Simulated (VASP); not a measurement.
# Hg4Pt (Im-3m) in VASP: further runs, part 2 of 2

VASP 6.6.1.

### Step 4. Single point, r2SCAN (23.33 Å³/atom)

This run uses another cell than the first one, of 23.33 Å³/atom.

POSCAR

```
Hg4Pt
1.0
   -3.0780392098      3.0780392098      3.0780392098
    3.0780392098     -3.0780392098      3.0780392098
    3.0780392098      3.0780392098     -3.0780392098
Hg Pt
4 1
Direct
    0.5000000000      0.5000000000      0.5000000000
    0.5000000000      0.0000000000      0.0000000000
    0.0000000000      0.0000000000      0.5000000000
    0.0000000000      0.5000000000      0.0000000000
    0.0000000000      0.0000000000      0.0000000000
```

INCAR.step1

```
SYSTEM = Hg4Pt
ALGO = Normal ; EDIFF = 1E-4
ENCUT = 520 ; GGA = PE
ISMEAR = 0 ; LASPH = .True.
LCHARG = .False. ; LREAL = .False.
LWAVE = .True. ; NBANDS = 37
NELM = 100 ; PREC = Accurate
SIGMA = 0.1
```

INCAR.step2

```
SYSTEM = Hg4Pt
ALGO = Normal ; EDIFF = 1E-7
ENCUT = 520 ; ISIF = 2
ISMEAR = 0 ; ISTART = 1
LASPH = .True. ; LCHARG = .True.
LELF = .True. ; LMIXTAU = .True.
LREAL = .False. ; LVHAR = .True.
LWAVE = .False. ; METAGGA = R2SCAN
NBANDS = 37 ; NELM = 100
PREC = Accurate ; SIGMA = 0.1
```

KPOINTS

```
k-points
0
Gamma
  8 8 8
  0 0 0
```

The run is started by

```bash
$ cat potpaw_PBE.64/Hg/POTCAR potpaw_PBE.64/Pt/POTCAR > POTCAR
$ cp INCAR.step1 INCAR
$ mpirun -np 1 vasp_std > vasp.out
$ cp INCAR.step2 INCAR
$ mpirun -np 1 vasp_std > vasp.out
```

Run time: 12 min. Hardware: 1 thread of Intel Xeon 8259CL, shared host; peak memory 0.32 GiB.

It converged, with:

```
Free energy            : -249.4206 eV
Pressure               : 6.6 GPa
Band gap on the k mesh : zero (bands 29 and 30 overlap by 0.68 eV)
```

Levels at points of the mesh, in eV from the Fermi level:
```tsv
k point	band 26	band 27	band 28	band 29	band 30	band 31	band 32	band 33
(0.00, 0.00, 0.00)	-2.53	-0.11	-0.11	-0.11	1.10	1.10	1.10	1.90
(0.50, 0.00, 0.00)	-2.94	-2.84	-2.64	0.07	0.73	1.28	3.69	4.71
(0.50, 0.50, 0.50)	-4.10	-3.84	-3.84	-3.84	-0.56	-0.56	3.13	5.44
```

Caveat: the cell stands under pressure; the PAW data sets were made with another functional, which shifts forces and pressure a little; spin-orbit coupling is left out, which moves the levels of the heavy elements.

### Step 5. Single point, r2SCAN (24.07 Å³/atom)

This run uses another cell than the first one, of 24.07 Å³/atom.

POSCAR, as its differences from that of step 4:

```diff
@@ -2,5 +2,5 @@
 1.0
-   -3.0780392098      3.0780392098      3.0780392098
-    3.0780392098     -3.0780392098      3.0780392098
-    3.0780392098      3.0780392098     -3.0780392098
+   -3.1104420037      3.1104420037      3.1104420037
+    3.1104420037     -3.1104420037      3.1104420037
+    3.1104420037      3.1104420037     -3.1104420037
 Hg Pt
```

INCAR.step1

```
SYSTEM = Hg4Pt
PREC     = Accurate       ! precision mode
ENCUT    = 520            ! plane-wave cutoff, eV
ISMEAR   = 0              ! smearing method
SIGMA    = 0.1            ! smearing width, eV
LREAL    = .FALSE.        ! projectors in reciprocal space
LASPH    = .TRUE.         ! aspherical terms in the spheres
NELM     = 60             ! most SCF steps
NBANDS   = 37             ! bands
GGA      = PE             ! functional
ALGO     = Normal         ! electronic algorithm
EDIFF    = 1E-4           ! SCF threshold, eV
LWAVE    = .TRUE.         ! write WAVECAR
LCHARG   = .FALSE.        ! write CHGCAR
```

INCAR.step2

```
SYSTEM = Hg4Pt
PREC     = Accurate       ! precision mode
ENCUT    = 520            ! plane-wave cutoff, eV
EDIFF    = 1E-6           ! SCF threshold, eV
ISMEAR   = 0              ! smearing method
SIGMA    = 0.1            ! smearing width, eV
LREAL    = .FALSE.        ! projectors in reciprocal space
LASPH    = .TRUE.         ! aspherical terms in the spheres
NELM     = 60             ! most SCF steps
ALGO     = Normal         ! electronic algorithm
ISIF     = 2              ! what is computed and relaxed
LWAVE    = .FALSE.        ! write WAVECAR
LCHARG   = .TRUE.         ! write CHGCAR
METAGGA  = R2SCAN         ! meta-GGA
LMIXTAU  = .TRUE.       
LELF     = .TRUE.         ! ELF
LVHAR    = .TRUE.       
NBANDS   = 37             ! bands
ISTART   = 1
```

KPOINTS

```
regular mesh
0
G
  8 8 8
  0 0 0
```

The run is started by

```bash
$ cat potpaw_PBE.64/Hg/POTCAR potpaw_PBE.64/Pt/POTCAR > POTCAR
$ cp INCAR.step1 INCAR
$ mpirun -np 1 vasp_std > vasp.out
$ cp INCAR.step2 INCAR
$ mpirun -np 1 vasp_std > vasp.out
```

Run time: 7.5 min. Hardware: 1 thread of Intel Xeon 8259CL, shared host; peak memory 0.32 GiB.

The run converged. Its results:

```yaml
Free_energy: -249.5369 eV
Pressure: 3.3 GPa
Band_gap_on_the_k_mesh: zero (bands 29 and 30 overlap by 0.66 eV)
```

Levels at points of the mesh, in eV from the Fermi level:
```tsv
k point	band 27	band 28	band 29	band 30	band 31	band 32
(0.00, 0.00, 0.00)	-0.10	-0.10	-0.10	1.11	1.11	1.11
(0.50, 0.00, 0.00)	-2.84	-2.70	0.07	0.58	1.19	3.58
(0.50, 0.50, 0.50)	-3.91	-3.91	-3.91	-0.54	-0.54	2.82
```

Caveat: the cell stands under pressure; the PAW data sets were made with another functional, which shifts forces and pressure a little; spin-orbit coupling is left out, which moves the levels of the heavy elements.

### Step 6. Single point, r2SCAN

This run uses another cell than the first one, of 24.82 Å³/atom.

POSCAR, as its differences from that of step 5:

```diff
@@ -2,5 +2,5 @@
 1.0
-   -3.1104420037      3.1104420037      3.1104420037
-    3.1104420037     -3.1104420037      3.1104420037
-    3.1104420037      3.1104420037     -3.1104420037
+   -3.1421834001      3.1421834001      3.1421834001
+    3.1421834001     -3.1421834001      3.1421834001
+    3.1421834001      3.1421834001     -3.1421834001
 Hg Pt
```

INCAR.step1

```
PREC = Accurate ; ENCUT = 520
ISMEAR = 0 ; SIGMA = 0.1
LREAL = False ; LASPH = True
NELM = 100 ; NBANDS = 37
GGA = PE ; ALGO = Normal
EDIFF = 1E-4 ; LWAVE = True
LCHARG = False
```

INCAR.step2

```
PREC = Accurate ; ENCUT = 520
EDIFF = 1E-6 ; ISMEAR = 0
SIGMA = 0.1 ; LREAL = False
LASPH = True ; NELM = 100
ALGO = Normal ; ISIF = 2
LWAVE = False ; LCHARG = False
METAGGA = R2SCAN ; LMIXTAU = True
NBANDS = 37 ; ISTART = 1
```

KPOINTS

```
regular mesh
0
Gamma
  8 8 8
```

Potentials or basis: VASP PAW PBE potentials, release 64 (Hg, Pt).

The run is started by

```bash
$ cat potpaw_PBE.64/Hg/POTCAR potpaw_PBE.64/Pt/POTCAR > POTCAR
$ cp INCAR.step1 INCAR
$ mpirun -np 1 vasp_std > vasp.out
$ cp INCAR.step2 INCAR
$ mpirun -np 1 vasp_std > vasp.out
```

OUTCAR:

```text
PREC = Accurate
   ENCUT = 520
   EDIFF = 1E-6
   ISMEAR = 0
   LREAL = False
   LASPH = True
   NELM = 100
   ISIF = 2
   METAGGA = R2SCAN
   ISTART = 1

 ion  position               nearest neighbor table
   1  0.500  0.500  0.500-   5 2.72   5 2.72   4 3.14   2 3.14   2 3.14   4 3.14   3 3.14   3 3.14

   2  0.500  0.000  0.000-   5 2.72   5 2.72   4 3.14   1 3.14   1 3.14   3 3.14   3 3.14   4 3.14

   3  0.000  0.000  0.500-   5 2.72   5 2.72   4 3.14   1 3.14   2 3.14   4 3.14   2 3.14   1 3.14
[... 1167 lines left out ...]
  --------------------------------------------------------------------------------------
  -------------------------------------------------------------------------------------
  Total        0.5410744      0.5410744      0.5410744      0.0000000      0.0000000     -0.0000000
  in kB        6.9857485      6.9857485      6.9857485      0.0000000      0.0000000     -0.0000000
  external PRESSURE =       6.9857485 kB  Pullay stress =       0.0000000 kB

 VOLUME and BASIS-vectors are now :
 -----------------------------------------------------------------------------
  energy-cutoff  :      520.00
  volume of cell :      124.10
      direct lattice vectors                 reciprocal lattice vectors
    -3.142183400  3.142183400  3.142183400     0.000000000  0.159125021  0.159125021
     3.142183400 -3.142183400  3.142183400     0.159125021  0.000000000  0.159125021
     3.142183400  3.142183400 -3.142183400     0.159125021  0.159125021  0.000000000

 POSITION                                       TOTAL-FORCE (eV/Angst)
 -----------------------------------------------------------------------------------
      1.57109      1.57109      1.57109         0.000000     -0.000000     -0.000000
     -1.57109      1.57109      1.57109         0.000000      0.000000      0.000000
      1.57109      1.57109     -1.57109         0.000000      0.000000      0.000000
      1.57109     -1.57109      1.57109        -0.000000     -0.000000     -0.000000
      0.00000      0.00000      0.00000        -0.000000      0.000000     -0.000000
 -----------------------------------------------------------------------------------
    total drift:                                0.000000     -0.000000      0.000000

  FREE ENERGIE OF THE ION-ELECTRON SYSTEM (eV)
  ---------------------------------------------------
  free  energy   TOTEN  =      -249.5847330926 eV

  energy  without entropy=     -249.5790576679  energy(sigma->0) =     -249.58189538
```

OSZICAR.step1:

```text
N       E                     dE             d eps       ncg     rms          rms(c)
DAV:   1     0.474390827851E+03    0.47439E+03   -0.28984E+04  2146   0.149E+03
DAV:   2     0.997213338731E+01   -0.46442E+03   -0.44484E+03  2262   0.390E+02
DAV:   3    -0.767695712779E+01   -0.17649E+02   -0.17474E+02  2418   0.806E+01
DAV:   4    -0.780612155229E+01   -0.12916E+00   -0.12909E+00  2277   0.599E+00
DAV:   5    -0.780726941343E+01   -0.11479E-02   -0.11478E-02  2384   0.569E-01    0.125E+01
DAV:   6    -0.735734315793E+01    0.44993E+00   -0.79215E-01  2317   0.774E+00    0.844E+00
DAV:   7    -0.726439799188E+01    0.92945E-01   -0.42926E-01  2316   0.376E+00    0.240E+00
DAV:   8    -0.725938223913E+01    0.50158E-02   -0.90708E-02  2327   0.170E+00    0.672E-01
DAV:   9    -0.725658023512E+01    0.28020E-02   -0.17558E-02  2302   0.934E-01    0.207E-01
DAV:  10    -0.725668340019E+01   -0.10317E-03   -0.58187E-04  2080   0.138E-01    0.805E-02
DAV:  11    -0.725669946295E+01   -0.16063E-04   -0.18101E-04  1583   0.733E-02
   1 F= -.72566995E+01 E0= -.72536866E+01  d E =-.602577E-02
```

Wall time 6.4 min (1 thread of Intel Xeon 8259CL, shared host); peak memory 0.32 GiB.

What came out:

```
Free energy            : -249.5847 eV
Pressure               : 0.7 GPa
Band gap on the k mesh : zero (bands 29 and 30 overlap by 0.64 eV)
```

Caveat: the PAW data sets were made with another functional, which shifts forces and pressure a little; spin-orbit coupling is left out, which moves the levels of the heavy elements.

### Step 7. The runs side by side

```csv
cell,gap on the mesh (eV),pressure (GPa)
"a = 5.215 Å, angles 109.5°, 5 atoms",none,15.5
"a = 5.274 Å, angles 109.5°, 5 atoms",none,10.6
"a = 5.331 Å, angles 109.5°, 5 atoms",none,6.6
"a = 5.387 Å, angles 109.5°, 5 atoms",none,3.3
"a = 5.442 Å, angles 109.5°, 5 atoms",none,0.7
```

Alike in all rows: task single point; level r2SCAN; potentials or basis VASP PAW PBE potentials, release 64 (Hg, Pt); no spin polarisation; k mesh 8 × 8 × 8; cutoff (eV) 520; smearing gaussian 0.1 eV.

Caveats: the PAW data sets were made with another functional, which shifts forces and pressure a little; spin-orbit coupling is left out, which moves the levels of the heavy elements; the cell stands under pressure (at least some runs).

Absolute energies hang on the potentials; compare differences alone.
